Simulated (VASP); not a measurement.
# CSO (R3m) in VASP: further runs

The runs below take CSO through single point, with PBEsol.

Everything below comes from runs of VASP 6.6.1. Logs are shortened: lines on timing, memory, paths and dates and some standing lists are left out, and cuts for length are marked.

**1. The cell of the first run**

Symmetry: R3m, No. 160, trigonal system. Conventional cell: a = 5.388 Å, b = 5.388 Å, c = 5.509 Å, α = 90.00°, β = 90.00°, γ = 120.00°. C (site symmetry 3m) has 1 O at 1.17 Å and 1 S at 1.56 Å within 1.6 Å. S (site symmetry 3m) has 1 C at 1.56 Å within 2.1 Å. Within 1.6 Å of O (site symmetry 3m) lie 1 C at 1.17 Å.

**2. Single point, PBEsol**

Contents of INCAR:

```
ALGO = Normal
EDIFF = 1E-6
ENCUT = 600
GGA = PS
GGA_COMPAT = F
ISIF = 2
ISMEAR = 0
LASPH = T
LCHARG = F
LREAL = F
LWAVE = F
NBANDS = 15
NELM = 120
PREC = Accurate
SIGMA = 0.02
```

Contents of KPOINTS:

```
k-points
0
Gamma
  6 6 6
```

Contents of POSCAR:

```
CSO
1.0
    2.6942269469      1.5555126531      1.8364545752
   -2.6942269469      1.5555126531      1.8364545752
    0.0000000000     -3.1110253061      1.8364545752
C S O
1 1 1
Direct
    0.8002314383      0.8002314383      0.8002314383
    0.5179350443      0.5179350443      0.5179350443
    1.0120335173      1.0120335173      1.0120335173
```

Potentials or basis: VASP PAW PBE potentials, release 64 (C, S, O).

The run is started by

```sh
cat potpaw_PBE.64/C/POTCAR potpaw_PBE.64/S/POTCAR potpaw_PBE.64/O/POTCAR > POTCAR
mpirun -np 1 vasp_std > vasp.out
```

OUTCAR:

```text
EDIFF = 1E-6
   ENCUT = 600
   GGA = PS
   ISIF = 2
   ISMEAR = 0
   LASPH = T
   LREAL = F
   NELM = 120
   PREC = Accurate

 ion  position               nearest neighbor table
   1  0.800  0.800  0.800-   3 1.17   2 1.56
   2  0.518  0.518  0.518-   1 1.56
   3  0.012  0.012  0.012-   1 1.17

  LATTYP: Found a trigonal (rhomboedric) cell.
 ALAT       =     3.6126228508
 COS(alpha) =    -0.1123798093

  Lattice vectors:

 A1 = (   2.6942269469,   1.5555126531,   1.8364545752)
 A2 = (  -2.6942269469,   1.5555126531,   1.8364545752)
 A3 = (   0.0000000000,  -3.1110253061,   1.8364545752)

Analysis of symmetry for initial positions (statically):
=====================================================================
 Subroutine PRICEL returns:
 Original cell was already a primitive cell.

 Routine SETGRP: Setting up the symmetry group for a
 trigonal (rhombohedral) supercell.

 Subroutine GETGRP returns: Found  6 space group operations
 (whereof  6 operations were pure point group operations)
 out of a pool of 12 trial point group operations.

The static configuration has the point symmetry C_3v.

Analysis of symmetry for dynamics (positions and initial velocities):
=====================================================================
 Subroutine PRICEL returns:
 Original cell was already a primitive cell.

 Routine SETGRP: Setting up the symmetry group for a
 trigonal (rhombohedral) supercell.

 Subroutine GETGRP returns: Found  6 space group operations
 (whereof  6 operations were pure point group operations)
 out of a pool of 12 trial point group operations.

The dynamic configuration has the point symmetry C_3v.

 Subroutine INISYM returns: Found  6 space group operations
 (whereof  6 operations are pure point group operations),
 and found     1 'primitive' translations

----------------------------------------------------------------------------------------

                                     Primitive cell

  volume of cell :      46.1784

  direct lattice vectors                    reciprocal lattice vectors
     2.694226947  1.555512653  1.836454575     0.185581991  0.107145812  0.181509163
    -2.694226947  1.555512653  1.836454575    -0.185581991  0.107145812  0.181509163
     0.000000000 -3.111025306  1.836454575     0.000000000 -0.214291624  0.181509163

  length of vectors
     3.612622851  3.612622851  3.612622851     0.280831759  0.280831759  0.280831759

  position of ions in fractional coordinates (direct lattice)
     0.800231438  0.800231438  0.800231438
     0.517935044  0.517935044  0.517935044
     0.012033517  0.012033517  0.012033517

  ion indices of the primitive-cell ions
   primitive index   ion index
                 1           1
                 2           2
                 3           3

----------------------------------------------------------------------------------------

 KPOINTS: k-points

Automatic generation of k-mesh.
 Grid dimensions read from file:
 generate k-points for:    6    6    6

 Generating k-lattice:

  Cartesian coordinates                     Fractional coordinates (reciprocal lattice)
     0.030930332  0.017857635  0.030251527     0.166666667  0.000000000 -0.000000000
    -0.030930332  0.017857635  0.030251527     0.000000000  0.166666667 -0.000000000
     0.000000000 -0.035715271  0.030251527     0.000000000  0.000000000  0.166666667

  Length of vectors
     0.046805293  0.046805293  0.046805293

  Shift w.r.t. Gamma in fractional coordinates (k-lattice)
     0.000000000  0.000000000  0.000000000

 Subroutine IBZKPT returns following result:
 ===========================================

 Found     32 irreducible k-points:

 Following reciprocal coordinates:
            Coordinates               Weight
  0.000000  0.000000  0.000000      1.000000
  0.166667  0.000000  0.000000      6.000000
  0.333333  0.000000  0.000000      6.000000
  0.500000  0.000000  0.000000      3.000000
  0.166667  0.166667  0.000000      6.000000
  0.333333  0.166667  0.000000     12.000000
[... 16 lines left out ...]
  0.500000  0.500000  0.166667      6.000000
 -0.333333  0.500000  0.166667     12.000000
 [... further k-points ...]
   k-points           NKPTS =     32   k-points in BZ     NKDIM =     32   number of bands    NBANDS=     15
   number of dos      NEDOS =    301   number of ions     NIONS =      3
   total plane-waves  NPLWV =  27000
   dimension x,y,z NGX =    30 NGY =   30 NGZ =   30
   dimension x,y,z NGXF=    60 NGYF=   60 NGZF=   60
   ions per type =               1   1   1
   NGX,Y,Z   is equivalent  to a cutoff of  13.81, 13.81, 13.81 a.u.
   NGXF,Y,Z  is equivalent  to a cutoff of  27.61, 27.61, 27.61 a.u.
 SYSTEM =  unknown system
   PREC   = accura    normal or accurate (medium, high low for compatibility)
   ISTART =      0    job   : 0-new  1-cont  2-samecut
   ICHARG =      2    charge: 1-file 2-atom 10-const
   ISPIN  =      1    spin polarized calculation?
   LNONCOLLINEAR =      F non collinear calculations
   LSORBIT =      F    spin-orbit coupling
   LASPH  =      T    aspherical Exc in radial PAW
   ENCUT  =  600.0 eV  44.10 Ry    6.64 a.u.   7.22  7.22  7.22*2*pi/ulx,y,z
   NELM   =    120;   NELMIN=  2; NELMDL= -5     # of ELM steps
   EDIFF  = 0.1E-05   stopping-criterion for ELM
   LREAL  =      F    real-space projection
   EDIFFG = 0.1E-04   stopping-criterion for IOM
   NSW    =      0    number of steps for IOM
   IBRION =     -1    ionic relax: 0-MD 1-quasi-New 2-CG
   NFREE  =      0    steps in history (QN), initial steepest desc. (CG)
   ISIF   =      2    stress and relaxation
   ISYM   =      2    0-nonsym 1-usesym 2-fastsym
   POTIM  = 0.5000    time-step for ionic-motion
   TEBEG  =    0.0;   TEEND  =   0.0 temperature during run
   PSTRESS=    0.0 pullay stress
   NELECT =      16.0000    total number of electrons
   NUPDOWN=      -1.0000    fix difference up-down
   EMIN   =  10.00;   EMAX   =-10.00  energy-range for DOS
   EFERMI =   0.00;   METHOD = LEGACY
   ISMEAR =     0;   SIGMA  =   0.02  broadening in eV -4-tet -1-fermi 0-gaus
   EFERMI_NEDOS =   21; number of points for ismear=-14 and -15
   IALGO  =     38    algorithm
   IMIX   =      4    mixing-type and parameters
     AMIX     =   0.40;   BMIX     =  1.00
     AMIX_MAG =   1.60;   BMIX_MAG =  1.00
  volume/ion in A,a.u.               =      15.39       103.88
  Fermi-wavevector in a.u.,A,eV,Ry     =   1.149834  2.172871 17.988507  1.322118
  Thomas-Fermi vector in A             =   2.286501
   LORBIT       =      0    0 simple, 1 ext, 2 COOP (PROOUT), +10 PAW based schemes
   GGA     = PS    functional components
   LHFCALC =     F    Hartree Fock is set to
   AEXX    =    0.0000 exact exchange contribution
   IVDW    =     0    specifies the selected vdW correction
   LEPSILON=     F    determine dielectric tensor
   LRPA    =     F    only Hartree local field effects (RPA)
 non-spin polarized calculation
 Gauss-broadening in eV      SIGMA  =   0.02
  energy-cutoff  :      600.00
  volume of cell :       46.18
 maximum number of plane-waves:      1554
 NGX is ok and might be reduce to    30
   NGX = 15   NGY = 15   NGZ = 15

 number of electron      15.9999996 magnetization

 Free energy of the ion-electron system (eV)
  ---------------------------------------------------
  ext. energy  EPLUGINS =         0.00000000
  ---------------------------------------------------
  free energy    TOTEN  =       -20.37822134 eV

  energy without entropy =      -20.37822134  energy(sigma->0) =      -20.37822134

 E-fermi :   0.9766     XC(G=0):  -9.2592

 val. band max:        0.8516496621   @ k =   0.5000   0.0000   0.0000
 cond. band min:       4.7342164437   @ k =   0.0000   0.0000   0.0000
 fundamental gap:      3.8825667816
 Fermi energy:         0.9766336846

 k-point     1 :       0.0000    0.0000    0.0000
  band No.  band energies     occupation
      1     -21.0678      2.00000
      2     -13.1419      2.00000
      3      -6.4969      2.00000
      4      -3.5790      2.00000
      5      -3.5790      2.00000
      6      -3.0744      2.00000
      7       0.3540      2.00000
      8       0.3540      2.00000
      9       4.7342      0.00000
     10       4.7342      0.00000
     11       7.0138      0.00000
     12      10.1549      0.00000
     13      13.5364      0.00000
     14      13.5364      0.00000
     15      15.4416      0.00000

 k-point     2 :       0.1667    0.0000    0.0000
  band No.  band energies     occupation
      1     -21.0516      2.00000
      2     -13.1284      2.00000
      3      -6.3740      2.00000
      4      -3.8805      2.00000
      5      -3.5831      2.00000
      6      -3.2355      2.00000
      7       0.0999      2.00000
      8       0.4712      2.00000
      9       4.7682      0.00000
     10       5.1375      0.00000
     11       7.7230      0.00000
     12      10.0911      0.00000
     13      12.7684      0.00000
     14      13.6135      0.00000
     15      14.9506      0.00000

 k-point     3 :       0.3333    0.0000    0.0000
  band No.  band energies     occupation
      1     -21.0185      2.00000
      2     -13.1019      2.00000
      3      -6.0282      2.00000
      4      -4.5416      2.00000
      5      -3.5899      2.00000
      6      -3.5386      2.00000
      7      -0.3308      2.00000
      8       0.7194      2.00000
      9       4.8301      0.00000
     10       5.9698      0.00000
     11       9.0250      0.00000
     12      10.1492      0.00000
     13      11.6377      0.00000
     14      13.4417      0.00000
     15      14.2096      0.00000
[... 343 lines left out ...]
 k-point    23 :       0.5000    0.5000    0.1667
  band No.  band energies     occupation
      1     -20.9461      2.00000
      2     -12.7748      2.00000
      3      -6.4542      2.00000
      4      -5.1093      2.00000
      5      -4.0565      2.00000
      6      -3.6639      2.00000
      7       0.0503      2.00000
      8       0.1387      2.00000
      9       5.3880      0.00000
     10       6.2271      0.00000
     11       7.7863      0.00000
     12      10.0370      0.00000
     13      13.0465      0.00000
     14      14.3542      0.00000
     15      14.7735      0.00000

 k-point    24 :      -0.3333    0.5000    0.1667
  band No.  band energies     occupation
      1     -20.9576      2.00000
      2     -12.8625      2.00000
      3      -6.0467      2.00000
      4      -4.8986      2.00000
      5      -4.2996      2.00000
      6      -3.8388      2.00000
      7      -0.2364      2.00000
      8       0.2809      2.00000
      9       5.6189      0.00000
     10       6.5438      0.00000
     11       8.2750      0.00000
     12      10.0514      0.00000
     13      12.4084      0.00000
     14      13.0576      0.00000
     15      14.4773      0.00000

 [... further k-points ...]

------------------------ aborting loop because EDIFF is reached ----------------------------------------

  FORCE on cell =-STRESS in cart. coord.  units (eV):
  Direction    XX          YY          ZZ          XY          YZ          ZX
  --------------------------------------------------------------------------------------
  -------------------------------------------------------------------------------------
  Total        1.3827799      1.3827799      1.7708910      0.0000000      0.0000000      0.0000000
  in kB       47.9760496     47.9760496     61.4417039      0.0000000      0.0000000      0.0000000
  external PRESSURE =      52.4646010 kB  Pullay stress =       0.0000000 kB

 VOLUME and BASIS-vectors are now :
 -----------------------------------------------------------------------------
  energy-cutoff  :      600.00
  volume of cell :       46.18
      direct lattice vectors                 reciprocal lattice vectors
     2.694226947  1.555512653  1.836454575     0.185581991  0.107145812  0.181509163
    -2.694226947  1.555512653  1.836454575    -0.185581991  0.107145812  0.181509163
     0.000000000 -3.111025306  1.836454575     0.000000000 -0.214291624  0.181509163

 POSITION                                       TOTAL-FORCE (eV/Angst)
 -----------------------------------------------------------------------------------
      0.00000      0.00000      4.40877         0.000000     -0.000000     -0.991532
      0.00000      0.00000      2.85349         0.000000      0.000000      0.268090
      0.00000      0.00000      0.06630         0.000000      0.000000      0.723442
 -----------------------------------------------------------------------------------
    total drift:                                0.000000      0.000000      0.000175

  FREE ENERGIE OF THE ION-ELECTRON SYSTEM (eV)
  ---------------------------------------------------
  free  energy   TOTEN  =       -20.3782213355 eV

  energy  without entropy=      -20.3782213355  energy(sigma->0) =      -20.37822134
```

Wall time 21 s (1 thread of Intel Xeon (Emerald Rapids), shared host); peak memory 0.18 GiB.

Results:

```yaml
Free_energy: -20.3782 eV
Pressure: 5.2 GPa
Largest_force: 0.992 eV/Å
Band_gap_on_the_k_mesh: 3.88 eV (least direct gap 4.01 eV)
```

Forces in eV/Å, atoms in the order of the input:
```
C    0.000  0.000 -0.992
S    0.000  0.000  0.268
O    0.000  0.000  0.723
```

Stress tensor (GPa, compression positive):
```
4.80 0.00 0.00
0.00 4.80 0.00
0.00 0.00 6.14
```

Levels at points of the mesh, in eV from the valence-band top:
```tsv
k point	band 5	band 6	band 7	band 8	band 9	band 10	band 11	band 12
(0.00, 0.00, 0.00)	-4.43	-3.93	-0.50	-0.50	3.88	3.88	6.16	9.30
(0.50, 0.00, 0.00)	-4.53	-4.44	-1.37	0.00	4.01	5.53	8.70	9.65
(0.50, 0.50, 0.00)	-4.66	-4.34	-0.44	-0.41	4.02	5.18	6.72	9.03
(0.50, 0.50, 0.50)	-5.50	-5.30	-1.64	-1.64	5.95	5.95	6.91	10.66
```

Caveat: the cell stands under pressure; this functional lacks dispersion, which holds the molecules together, so the pressure and a relaxed volume are unreliable; the PAW data sets were made with another functional, which shifts forces and pressure a little. A k mesh can miss the band edges.

**3. Single point, PBEsol**

This run uses another cell than the first one, of 25.35 Å³/atom.

Contents of INCAR:

```
PREC = Accurate
ENCUT = 600
EDIFF = 1E-6
ISMEAR = 0
SIGMA = 0.1
LREAL = False
LASPH = True
NELM = 120
ALGO = Normal
ISIF = 2
LWAVE = False
LCHARG = False
GGA = PS
NBANDS = 15
GGA_COMPAT = False
```

Contents of KPOINTS:

```
regular mesh
0
Gamma
  6 6 6
```

Contents of POSCAR:

```
CSO
1.0
    3.2939890256      1.9017854507      2.0235195782
   -3.2939890256      1.9017854507      2.0235195782
    0.0000000000     -3.8035709013      2.0235195782
C S O
1 1 1
Direct
    0.7977030000      0.7977030000      0.7977030000
    0.5410040000      0.5410040000      0.5410040000
    0.9914930000      0.9914930000      0.9914930000
```

Potentials or basis: VASP PAW PBE potentials, release 64 (C, S, O).

The run is started by

```sh
cat potpaw_PBE.64/C/POTCAR potpaw_PBE.64/S/POTCAR potpaw_PBE.64/O/POTCAR > POTCAR
mpirun -np 1 vasp_std > vasp.out
```

Wall time 33 s (1 thread of Intel Xeon 8481C, shared host); peak memory 0.22 GiB.

It converged, with:

| Property | Result |
| --- | --- |
| Free energy | -20.5962 eV |
| Pressure | -0.5 GPa |
| Largest force | 0.221 eV/Å |
| Band gap on the k mesh | 4.92 eV (least direct gap 5.06 eV) |

Forces in eV/Å, atoms in the order of the input:
```
C    0.000  0.000  0.117
S    0.000  0.000  0.104
O    0.000  0.000 -0.221
```

Stress tensor (GPa, compression positive):
```
-0.16  0.00  0.00
 0.00 -0.16  0.00
 0.00  0.00 -1.21
```

Levels at points of the mesh, in eV from the valence-band top:
```tsv
k point	band 5	band 6	band 7	band 8	band 9	band 10	band 11	band 12
(0.00, 0.00, 0.00)	-4.12	-4.02	-0.13	-0.13	4.96	4.96	5.62	8.64
(0.50, 0.00, 0.00)	-4.24	-4.14	-0.43	0.00	5.07	5.50	7.99	8.52
(0.50, 0.50, 0.00)	-4.24	-4.09	-0.18	-0.14	4.98	5.30	7.09	8.86
(0.50, 0.50, 0.50)	-4.45	-4.45	-0.48	-0.48	5.70	5.70	7.63	9.60
```

Caveat: this functional lacks dispersion, which holds the molecules together, so the pressure and a relaxed volume are unreliable; the PAW data sets were made with another functional, which shifts forces and pressure a little. A k mesh can miss the band edges.
